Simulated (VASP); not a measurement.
# Gallium with PBE + D3(BJ): from relaxation to properties

What structure does Gallium take at this level, and what are its properties? The steps: full relaxation (PBE + D3(BJ)), second relaxation, density, ELF and potential (PBE + D3(BJ)), bands along the symmetry lines (PBE + D3(BJ)), density of states (PBE + D3(BJ)), core-level energies (PBE + D3(BJ)), independent-particle dielectric function (PBE + D3(BJ)) and total and projected DOS (PBE + D3(BJ)), changed input. Left out of this account: 1 further run (density of states: its dispersion library returned no energy). The start is a cell from a database of measured crystal structures.

Program: VASP 6.6.1. Level of theory: PBE with D3(BJ); plane waves and PAW (Ga_d). Results are calculated unless marked as measured.

## 1. Set-up

Before any relaxation, the start is as follows. The structure is orthorhombic, space group Cmce (No. 64). Conventional cell: a = 4.523 Å, b = 7.661 Å, c = 4.524 Å, α = 90.00°, β = 90.00°, γ = 90.00°. Nearest to Ga lie 5 Ga at 2.48 to 2.73 Å.

Coordinates:

```cif
data_structure
_symmetry_space_group_name_H-M 'P 1'
_symmetry_Int_Tables_number 1
_cell_length_a 4.4483
_cell_length_b 4.4483
_cell_length_c 4.5240
_cell_angle_alpha 90.000
_cell_angle_beta 90.000
_cell_angle_gamma 118.885
_cell_volume 78.38
loop_
_atom_site_label
_atom_site_type_symbol
_atom_site_fract_x
_atom_site_fract_y
_atom_site_fract_z
_atom_site_occupancy
Ga1 Ga 0.34510 0.65490 0.41900 1
Ga2 Ga 0.15490 0.84510 0.91900 1
Ga3 Ga 0.65490 0.34510 0.58100 1
Ga4 Ga 0.84510 0.15490 0.08100 1
```

## 2. Full relaxation (PBE + D3(BJ))

The start need not lie at this functional's minimum. ISIF = 3 frees volume, shape and positions, and EDIFFG sets the threshold on forces and stress at which the search stops. PBE, the usual starting point, adds the gradient of the density. A dispersion term adds the long-range attraction that semilocal functionals lack. D3 with Becke-Johnson damping keeps a finite attraction at short range.

Contents of INCAR:

```
SYSTEM = Ga
PREC = Accurate
ENCUT = 400
EDIFF = 1E-06
NELM = 100
ISMEAR = -1
SIGMA = 0.05
LREAL = .FALSE.
ALGO = Normal
GGA = PE
IVDW = 12
NBANDS = 32
LORBIT = 11
LWAVE = .FALSE.
LCHARG = .FALSE.
KPAR = 2
IBRION = 2
NSW = 60
ISIF = 3
EDIFFG = -0.01
```

Contents of POSCAR:

```
Ga
1.0
    2.2615000000     -3.8305000000      0.0000000000
    2.2615000000      3.8305000000      0.0000000000
    0.0000000000      0.0000000000      4.5240000000
Ga
4
Direct
    0.3451000000      0.6549000000      0.4190000000
    0.1549000000      0.8451000000      0.9190000000
    0.6549000000      0.3451000000      0.5810000000
    0.8451000000      0.1549000000      0.0810000000
```

Contents of KPOINTS:

```
Automatic mesh
0
Gamma
5 5 4
0 0 0
```

Potentials, in the order of the species: Ga_d (PBE family, release 64).

The run is started by

```sh
$ mpirun -np 2 vasp_std
```

Output:

```text
[banner, memory and clock lines left out]
running    2 mpi-ranks, on    1 nodes
 distrk:  each k-point on    1 cores,    2 groups
 distr:  one band on    1 cores,    1 groups

 POSCAR found type information on POSCAR Ga
 POSCAR found :  1 types and       4 ions
 LDA part: xc-table for (Slater+PW92), standard interpolation
 POSCAR, INCAR and KPOINTS ok, starting setup
 FFT: planning ... GRIDC
 FFT: planning ... GRID_SOFT
 FFT: planning ... GRID
 WAVECAR not read
 entering main loop
       N       E                     dE             d eps       ncg     rms          rms(c)
DAV:   1     0.319393981727E+03    0.31939E+03   -0.22809E+04  1784   0.267E+03
DAV:   2     0.234109183015E+02   -0.29598E+03   -0.29076E+03  1840   0.495E+02
DAV:   3    -0.108570436301E+02   -0.34268E+02   -0.34053E+02  1944   0.136E+02
DAV:   4    -0.117695769716E+02   -0.91253E+00   -0.91007E+00  1944   0.268E+01
DAV:   5    -0.117890930857E+02   -0.19516E-01   -0.19514E-01  2136   0.388E+00    0.249E+00
DAV:   6    -0.117084612624E+02    0.80632E-01   -0.20170E-01  2064   0.623E+00    0.137E+00
DAV:   7    -0.116932793113E+02    0.15182E-01   -0.59795E-02  2456   0.273E+00    0.308E-01
DAV:   8    -0.116922093682E+02    0.10699E-02   -0.14040E-02  1904   0.135E+00    0.468E-02
DAV:   9    -0.116923616212E+02   -0.15225E-03   -0.99336E-04  2016   0.338E-01    0.247E-02
DAV:  10    -0.116923738677E+02   -0.12246E-04   -0.20551E-04  2024   0.159E-01    0.497E-03
DAV:  11    -0.116923744489E+02   -0.58119E-06   -0.33994E-05  1976   0.706E-02    0.417E-03
DAV:  12    -0.116923742342E+02    0.21468E-06   -0.68062E-06  1992   0.289E-02
   1 F= -.12875612E+02 E0= -.12871203E+02  d E =-.128756E+02
 curvature:   0.00 expect dE= 0.000E+00 dE for cont linesearch  0.000E+00
 trial: gam= 0.00000 g(F)=  0.621E-02 g(S)=  0.902E-02 ort = 0.000E+00 (trialstep = 0.100E+01)
 search vector abs. value=  0.152E-01
 bond charge predicted
       N       E                     dE             d eps       ncg     rms          rms(c)
DAV:   1    -0.118360225491E+02   -0.14365E+00   -0.32658E+00  1904   0.200E+01    0.249E+00
DAV:   2    -0.117127905629E+02    0.12323E+00   -0.48064E-01  2048   0.913E+00    0.106E+00
DAV:   3    -0.116835784294E+02    0.29212E-01   -0.43828E-02  2480   0.219E+00    0.291E-01
DAV:   4    -0.116797726005E+02    0.38058E-02   -0.70586E-03  2008   0.728E-01    0.218E-02
DAV:   5    -0.116797693506E+02    0.32499E-05   -0.35155E-04  2128   0.188E-01    0.122E-02
DAV:   6    -0.116797642041E+02    0.51465E-05   -0.20958E-05  2360   0.391E-02    0.420E-03
DAV:   7    -0.116797635928E+02    0.61131E-06   -0.13378E-06  1296   0.103E-02
   2 F= -.12883532E+02 E0= -.12878820E+02  d E =-.792004E-02
[... from here on, the cycles between the ionic steps are left out ...]
   3 F= -.12883526E+02 E0= -.12878817E+02  d E =-.791387E-02
   4 F= -.12884292E+02 E0= -.12879600E+02  d E =-.765925E-03
   5 F= -.12885168E+02 E0= -.12880690E+02  d E =-.164212E-02
   6 F= -.12885440E+02 E0= -.12881977E+02  d E =-.191398E-02
   7 F= -.12885599E+02 E0= -.12881609E+02  d E =-.207319E-02
   8 F= -.12886200E+02 E0= -.12882527E+02  d E =-.600768E-03
   9 F= -.12886422E+02 E0= -.12882995E+02  d E =-.823018E-03
  10 F= -.12886440E+02 E0= -.12883091E+02  d E =-.840398E-03
  11 F= -.12886672E+02 E0= -.12883355E+02  d E =-.232226E-03
  12 F= -.12886799E+02 E0= -.12883501E+02  d E =-.359031E-03
  13 F= -.12886994E+02 E0= -.12883736E+02  d E =-.554344E-03
  14 F= -.12887148E+02 E0= -.12883961E+02  d E =-.708378E-03
 curvature:   2.42 expect dE= 0.614E-03 dE for cont linesearch  0.604E-06
 trial: gam= 0.69057 g(F)=  0.253E-04 g(S)=  0.229E-03 ort = 0.107E-04 (trialstep = 0.154E+01)
 search vector abs. value=  0.487E-03
 bond charge predicted
       N       E                     dE             d eps       ncg     rms          rms(c)
DAV:   1    -0.116911528280E+02   -0.18684E-02   -0.22647E-01  1824   0.459E+00    0.501E-01
DAV:   2    -0.116865482119E+02    0.46046E-02   -0.23943E-02  2024   0.196E+00    0.209E-01
DAV:   3    -0.116854692839E+02    0.10789E-02   -0.23656E-03  2632   0.448E-01    0.586E-02
DAV:   4    -0.116853110434E+02    0.15824E-03   -0.23867E-04  1992   0.135E-01    0.391E-03
DAV:   5    -0.116853113844E+02   -0.34098E-06   -0.10747E-05  2168   0.308E-02    0.230E-03
DAV:   6    -0.116853111815E+02    0.20284E-06   -0.48868E-07   952   0.747E-03
  15 F= -.12887409E+02 E0= -.12884217E+02  d E =-.260990E-03
 trial-energy change:   -0.000261  1 .order   -0.000232   -0.000402   -0.000063
 step:   1.7190(harm=  1.8218)  dis= 0.00330  next Energy=   -12.887413 (dE=-0.265E-03)
 reached required accuracy - stopping structural energy minimisation
```

Wall time 3.4 min (2 MPI ranks of AMD EPYC 7R43, shared host); peak memory 0.34 GiB.

Lines that name or quote the potential files are left out of all logs, and their timing lines are given in words.

Parts of OUTCAR (step 2):

```text
ion  position               nearest neighbor table
   1  0.345  0.655  0.419-   3 2.48   2 2.69   2 2.69   4 2.73   4 2.73   3 2.79   3 2.79
   2  0.155  0.845  0.919-   4 2.48   1 2.69   1 2.69   3 2.73   3 2.73   4 2.79   4 2.79
   3  0.655  0.345  0.581-   1 2.48   4 2.69   4 2.69   2 2.73   2 2.73   1 2.79   1 2.79
   4  0.845  0.155  0.081-   2 2.48   3 2.69   3 2.69   1 2.73   1 2.73   2 2.79   2 2.79

  LATTYP: Found a base centered orthorhombic cell.
 ALAT       =     4.5230000000
 B/A-ratio  =     1.6937873093
 C/A-ratio  =     1.0002210922

 Subroutine GETGRP returns: Found  8 space group operations
 (whereof  4 operations were pure point group operations)

The static configuration has the point symmetry C_2h.
 The point group associated with its full space group is D_2h.

 Found     27 irreducible k-points:

   k-points           NKPTS =     27   k-points in BZ     NKDIM =     27   number of bands    NBANDS=     32

   dimension x,y,z NGX =    30 NGY =   30 NGZ =   30
   dimension x,y,z NGXF=    60 NGYF=   60 NGZF=   60

   ENCUT  =  400.0 eV  29.40 Ry    5.42 a.u.   7.25  7.25  7.38*2*pi/ulx,y,z

   NELECT =      52.0000    total number of electrons

 k-points in reciprocal lattice and weights: Automatic mesh
   0.00000000  0.00000000  0.00000000       0.010
   0.20000000  0.00000000  0.00000000       0.040
   0.40000000 -0.00000000  0.00000000       0.040
   0.20000000  0.20000000  0.00000000       0.020
   0.40000000  0.20000000  0.00000000       0.040
  -0.40000000  0.20000000  0.00000000       0.040
  -0.20000000  0.20000000  0.00000000       0.020
   0.40000000  0.40000000  0.00000000       0.020
  -0.40000000  0.40000000  0.00000000       0.020
[...]
0.40000000  0.40000000  0.50000000       0.020
  -0.40000000  0.40000000  0.50000000       0.020

 Edisp (eV)   -1.19786

 average (electrostatic) potential at core
       1 -65.3178       2 -65.3178       3 -65.3178       4 -65.3178

 E-fermi :   5.1211

 k-point     1 :       0.0000    0.0000    0.0000
  band No.  band energies     occupation
    ...
     22       0.9527      2.00000
     23       1.4233      2.00000
     24       3.2780      2.00000
     25       3.3234      2.00000
     26       4.5800      1.99996
     27       5.9873      0.00000
     28       6.2083      0.00000
     29       6.2998      0.00000
     30      10.2360      0.00000
     31      10.6090      0.00000
    ...

 k-point     2 :       0.2000    0.0000    0.0000
  band No.  band energies     occupation
    ...
     22       0.0834      2.00000
     23       1.3704      2.00000
     24       1.6513      2.00000
     25       3.7644      2.00000
     26       4.2638      2.00000
     27       6.2624      0.00000
     28       7.6403      0.00000
     29       8.3145      0.00000
     30       8.5517      0.00000
     31       9.4743      0.00000
    ...

 k-point     3 :       0.4000   -0.0000    0.0000
  band No.  band energies     occupation
    ...
     22      -2.4612      2.00000
     23       1.6520      2.00000
     24       1.8491      2.00000
     25       3.5763      2.00000
     26       3.7693      2.00000
     27       6.2692      0.00000
     28       6.3753      0.00000
     29       8.8212      0.00000
     30       9.5564      0.00000
     31      10.3154      0.00000
    ...

 Edisp (eV)   -1.20210

  Total      -0.00227     0.00855    -0.01784     0.00000     0.00000     0.00000
  in kB      -0.04710     0.17744    -0.37023     0.00000     0.00000     0.00000
  external pressure =       -0.08 kB  Pullay stress =        0.00 kB

  energy-cutoff  :      400.00
  volume of cell :       77.19
      direct lattice vectors                 reciprocal lattice vectors
     2.269623620 -3.779471216  0.000000000     0.220300844 -0.132293639 -0.000000000
     2.269623620  3.779471216 -0.000000000     0.220300844  0.132293639  0.000000000
     0.000000000 -0.000000000  4.499101895     0.000000000  0.000000000  0.222266582

 POSITION                                       TOTAL-FORCE (eV/Angst)
 -----------------------------------------------------------------------------------
      2.26962      1.18774      1.85851         0.000000     -0.003178     -0.002493
      2.26962      2.59173      4.10806         0.000000      0.003178     -0.002493
      2.26962     -1.18774      2.64059         0.000000      0.003178      0.002493
      2.26962     -2.59173      0.39104         0.000000     -0.003178      0.002493
 -----------------------------------------------------------------------------------
    total drift:                               -0.000000     -0.000000      0.000000

  FREE ENERGIE OF THE ION-ELECTRON SYSTEM (eV)
  ---------------------------------------------------
  free  energy   TOTEN  =       -12.8874088985 eV

  energy  without entropy=      -12.8810244515  energy(sigma->0) =      -12.88421668

 reached required accuracy - stopping structural energy minimisation

 total charge
# of ion       s       p       d       tot
------------------------------------------
    1        0.957   0.721   9.959  11.637
    2        0.957   0.721   9.959  11.637
    3        0.957   0.721   9.959  11.637
    4        0.957   0.721   9.959  11.637
--------------------------------------------------
tot          3.829   2.884  39.834  46.547

[... 3 further parts left out ...]
```

The k-mesh is coarse for a metal. Dispersion corrections of this kind ignore metallic screening and tend to overbind metals. The run keeps the 8 symmetry operations of its start, so it cannot find a distortion of lower symmetry.

The steps of the relaxation:

| step | energy less that of the first step (eV) | largest force (eV/Å) | pressure (GPa) | volume (Å³) |
| --- | --- | --- | --- | --- |
| 1 | 0.0000 | 0.1794 | -0.95 | 78.38 |
| 2 | -0.0079 | 0.0361 | 0.09 | 77.07 |
| 3 | -0.0079 | 0.0385 | 0.00 | 77.09 |
| 4 | -0.0087 | 0.0406 | 0.05 | 77.06 |
| 5 | -0.0096 | 0.0486 | 0.12 | 77.03 |
| 6 | -0.0098 | 0.0585 | 0.25 | 76.95 |
| 7 | -0.0100 | 0.0568 | 0.13 | 76.99 |
| 8 | -0.0106 | 0.0368 | 0.08 | 77.09 |
| 9 | -0.0108 | 0.0343 | 0.02 | 77.18 |
| 10 | -0.0108 | 0.0377 | 0.01 | 77.21 |
| 11 | -0.0111 | 0.0323 | -0.14 | 77.25 |
| 12 | -0.0112 | 0.0295 | -0.12 | 77.28 |
| 13 | -0.0114 | 0.0231 | -0.25 | 77.34 |
| 14 | -0.0115 | 0.0115 | -0.15 | 77.45 |
| 15 | -0.0118 | 0.0040 | -0.01 | 77.19 |

| conventional cell, symmetrised | before | after | change |
| --- | --- | --- | --- |
| a (Å) | 4.523 | 4.539 | +0.4 % |
| b (Å) | 7.661 | 7.559 | -1.3 % |
| c (Å) | 4.524 | 4.499 | -0.6 % |
| volume (Å³/atom) | 19.59 | 19.30 | -1.5 % |

The atoms that moved most (Å, as changes of fractional coordinates times the final cell):

| atom | dx | dy | dz | length |
| --- | --- | --- | --- | --- |
| Ga2 | 0.000 | -0.017 | -0.027 | 0.032 |
| Ga3 | 0.000 | -0.017 | 0.027 | 0.032 |
| Ga4 | 0.000 | 0.017 | 0.027 | 0.032 |
| Ga1 | 0.000 | 0.017 | -0.027 | 0.032 |

Final coordinates:

```cif
data_structure
_symmetry_space_group_name_H-M 'P 1'
_symmetry_Int_Tables_number 1
_cell_length_a 4.4086
_cell_length_b 4.4086
_cell_length_c 4.4991
_cell_angle_alpha 90.000
_cell_angle_beta 90.000
_cell_angle_gamma 118.029
_cell_volume 77.19
loop_
_atom_site_label
_atom_site_type_symbol
_atom_site_fract_x
_atom_site_fract_y
_atom_site_fract_z
_atom_site_occupancy
Ga1 Ga 0.34287 0.65713 0.41309 1
Ga2 Ga 0.15713 0.84287 0.91309 1
Ga3 Ga 0.65713 0.34287 0.58691 1
Ga4 Ga 0.84287 0.15713 0.08691 1
```

Numbers from this step:

- electrons: 52
- bands: 32
- irreducible k-points: 27
- symmetry operations: 8
- free energy (TOTEN): -12.89 eV
- energy at zero smearing: -12.88 eV
- Fermi energy: 5.121 eV
- pressure: -0.007996 GPa
- metallic: yes
- SCF cycles over all ionic steps: 91

It ends with a largest force of 0.004 eV/Å and a pressure of -0.01 GPa. The volume lies -1.5 % from that of the database's start, which holds the thermal and zero-point expansion of its experiment.

## 3. Second relaxation

The basis stayed that of the start cell while the cell moved. A rerun from the cell reached resets it; the error of the finite cutoff stays.

INCAR is that of step 2.

Contents of POSCAR:

```
Ga
1.0
    2.2696236201     -3.7794712162      0.0000000000
    2.2696236201      3.7794712162      0.0000000000
    0.0000000000      0.0000000000      4.4991018950
Ga
4
Direct
    0.3428689750      0.6571310250      0.4130854363
    0.1571310250      0.8428689750      0.9130854363
    0.6571310250      0.3428689750      0.5869145637
    0.8428689750      0.1571310250      0.0869145637
```

KPOINTS is that of step 2.

The run is started by

```sh
$ mpirun -np 2 vasp_std
```

Output:

```text
[... set-up lines as in an earlier step ...]
 entering main loop
       N       E                     dE             d eps       ncg     rms          rms(c)
DAV:   1     0.324801088693E+03    0.32480E+03   -0.22471E+04  1768   0.265E+03
DAV:   2     0.243327746052E+02   -0.30047E+03   -0.29487E+03  1832   0.502E+02
DAV:   3    -0.108329037466E+02   -0.35166E+02   -0.34893E+02  2000   0.138E+02
DAV:   4    -0.117607968526E+02   -0.92789E+00   -0.92722E+00  1920   0.270E+01
DAV:   5    -0.117805280504E+02   -0.19731E-01   -0.19729E-01  2136   0.389E+00    0.251E+00
DAV:   6    -0.116980499513E+02    0.82478E-01   -0.20956E-01  2096   0.639E+00    0.137E+00
DAV:   7    -0.116830162629E+02    0.15034E-01   -0.60360E-02  2456   0.272E+00    0.316E-01
DAV:   8    -0.116819301671E+02    0.10861E-02   -0.14153E-02  1872   0.136E+00    0.471E-02
DAV:   9    -0.116820660979E+02   -0.13593E-03   -0.91807E-04  1960   0.326E-01    0.241E-02
DAV:  10    -0.116820801012E+02   -0.14003E-04   -0.20827E-04  2008   0.160E-01    0.566E-03
DAV:  11    -0.116820797787E+02    0.32243E-06   -0.38952E-05  1984   0.778E-02    0.431E-03
DAV:  12    -0.116820796376E+02    0.14116E-06   -0.64587E-06  1968   0.282E-02
   1 F= -.12884177E+02 E0= -.12880984E+02  d E =-.128842E+02
 curvature:   0.00 expect dE= 0.000E+00 dE for cont linesearch  0.000E+00
 trial: gam= 0.00000 g(F)=  0.265E-05 g(S)=  0.153E-04 ort = 0.000E+00 (trialstep = 0.100E+01)
 search vector abs. value=  0.179E-04
 reached required accuracy - stopping structural energy minimisation
```

It took 24 s on 2 MPI ranks; peak memory 0.31 GiB; 43 s of CPU time.

OUTCAR, selected parts (step 3):

```text
  LATTYP: Found a base centered orthorhombic cell.
 ALAT       =     4.5392472402
 B/A-ratio  =     1.6652414007
 C/A-ratio  =     0.9911559466

 Found     27 irreducible k-points:

   ENCUT  =  400.0 eV  29.40 Ry    5.42 a.u.   7.19  7.19  7.34*2*pi/ulx,y,z

   NELECT =      52.0000    total number of electrons

 E-fermi :   5.1211

 k-point     1 :       0.0000    0.0000    0.0000
  band No.  band energies     occupation
    ...
     22       0.9525      2.00000
     23       1.4233      2.00000
     24       3.2780      2.00000
     25       3.3234      2.00000
     26       4.5799      1.99996
     27       5.9872      0.00000
     28       6.2083      0.00000
     29       6.2998      0.00000
     30      10.2359      0.00000
     31      10.6090      0.00000
    ...

 k-point     2 :       0.2000    0.0000    0.0000
  band No.  band energies     occupation
    ...
     22       0.0833      2.00000
     23       1.3703      2.00000
     24       1.6512      2.00000
     25       3.7643      2.00000
     26       4.2638      2.00000
     27       6.2623      0.00000
     28       7.6402      0.00000
     29       8.3144      0.00000
     30       8.5517      0.00000
     31       9.4742      0.00000
    ...

 Edisp (eV)   -1.20210

  Total       0.02789     0.02140     0.00563     0.00000     0.00000     0.00000
  in kB       0.57896     0.44430     0.11692     0.00000     0.00000     0.00000
  external pressure =        0.38 kB  Pullay stress =        0.00 kB

  energy-cutoff  :      400.00
  volume of cell :       77.19
      direct lattice vectors                 reciprocal lattice vectors
     2.269623620 -3.779471216  0.000000000     0.220300844 -0.132293639  0.000000000
     2.269623620  3.779471216  0.000000000     0.220300844  0.132293639  0.000000000
     0.000000000  0.000000000  4.499101895     0.000000000  0.000000000  0.222266582

 POSITION                                       TOTAL-FORCE (eV/Angst)
 -----------------------------------------------------------------------------------
      2.26962      1.18774      1.85851         0.000000     -0.002822     -0.002398
      2.26962      2.59173      4.10806         0.000000      0.002822     -0.002398
      2.26962     -1.18774      2.64059         0.000000      0.002822      0.002398
      2.26962     -2.59173      0.39104         0.000000     -0.002822      0.002398
 -----------------------------------------------------------------------------------
    total drift:                               -0.000000     -0.000000      0.000000

  FREE ENERGIE OF THE ION-ELECTRON SYSTEM (eV)
  ---------------------------------------------------
  free  energy   TOTEN  =       -12.8841773546 eV

  energy  without entropy=      -12.8777914186  energy(sigma->0) =      -12.88098439

 total charge
# of ion       s       p       d       tot
------------------------------------------
    1        0.957   0.721   9.958  11.637
    2        0.957   0.721   9.958  11.637
    3        0.957   0.721   9.958  11.637
    4        0.957   0.721   9.958  11.637
--------------------------------------------------
tot          3.829   2.884  39.834  46.547

[... 6 parts as in an earlier step ...]

[... 6 further parts left out ...]
```

CONTCAR:

```
Ga
   1.00000000000000
     2.2696236201000000   -3.7794712162000001    0.0000000000000000
     2.2696236201000000    3.7794712162000001    0.0000000000000000
     0.0000000000000000    0.0000000000000000    4.4991018949999999
  Ga
     4
Direct
     0.3428689750000018    0.6571310249999982    0.4130854363000012
     0.1571310249999982    0.8428689750000018    0.9130854363000012
     0.6571310249999982    0.3428689750000018    0.5869145636999988
     0.8428689750000018    0.1571310249999982    0.0869145636999988
```

Little changed from the start: no atom moved by 0.005 Å and no cell edge by 0.1 %.

This step gave:

* free energy (TOTEN): -12.88 eV
* pressure: 0.03801 GPa
* SCF cycles over all ionic steps: 12

It ends with a largest force of 0.004 eV/Å and a pressure of 0.04 GPa. The volume moved by under 0.01 %: the run met its threshold at the first step.

[end of part 1 of 4]

[Lines on the potential files, build, host, timing and source positions are cut from VASP's logs without a mark.]

[Logs are printed without paths, hosts, clocks, repeated set-up lines and the standing remarks that a program may print on its own settings, such as how far it seeks lower states.]

[Hosts, paths, dates, database ids (printed as entryN), source tags and the programs' standing remarks are cut or masked in the printed files.]

[A measured line is paired with the nearest computed mode of its activity, which favours agreement.]

[In band tables of VASP the shares of atoms and orbitals are scaled to a sum of 1 inside the atoms' spheres.]
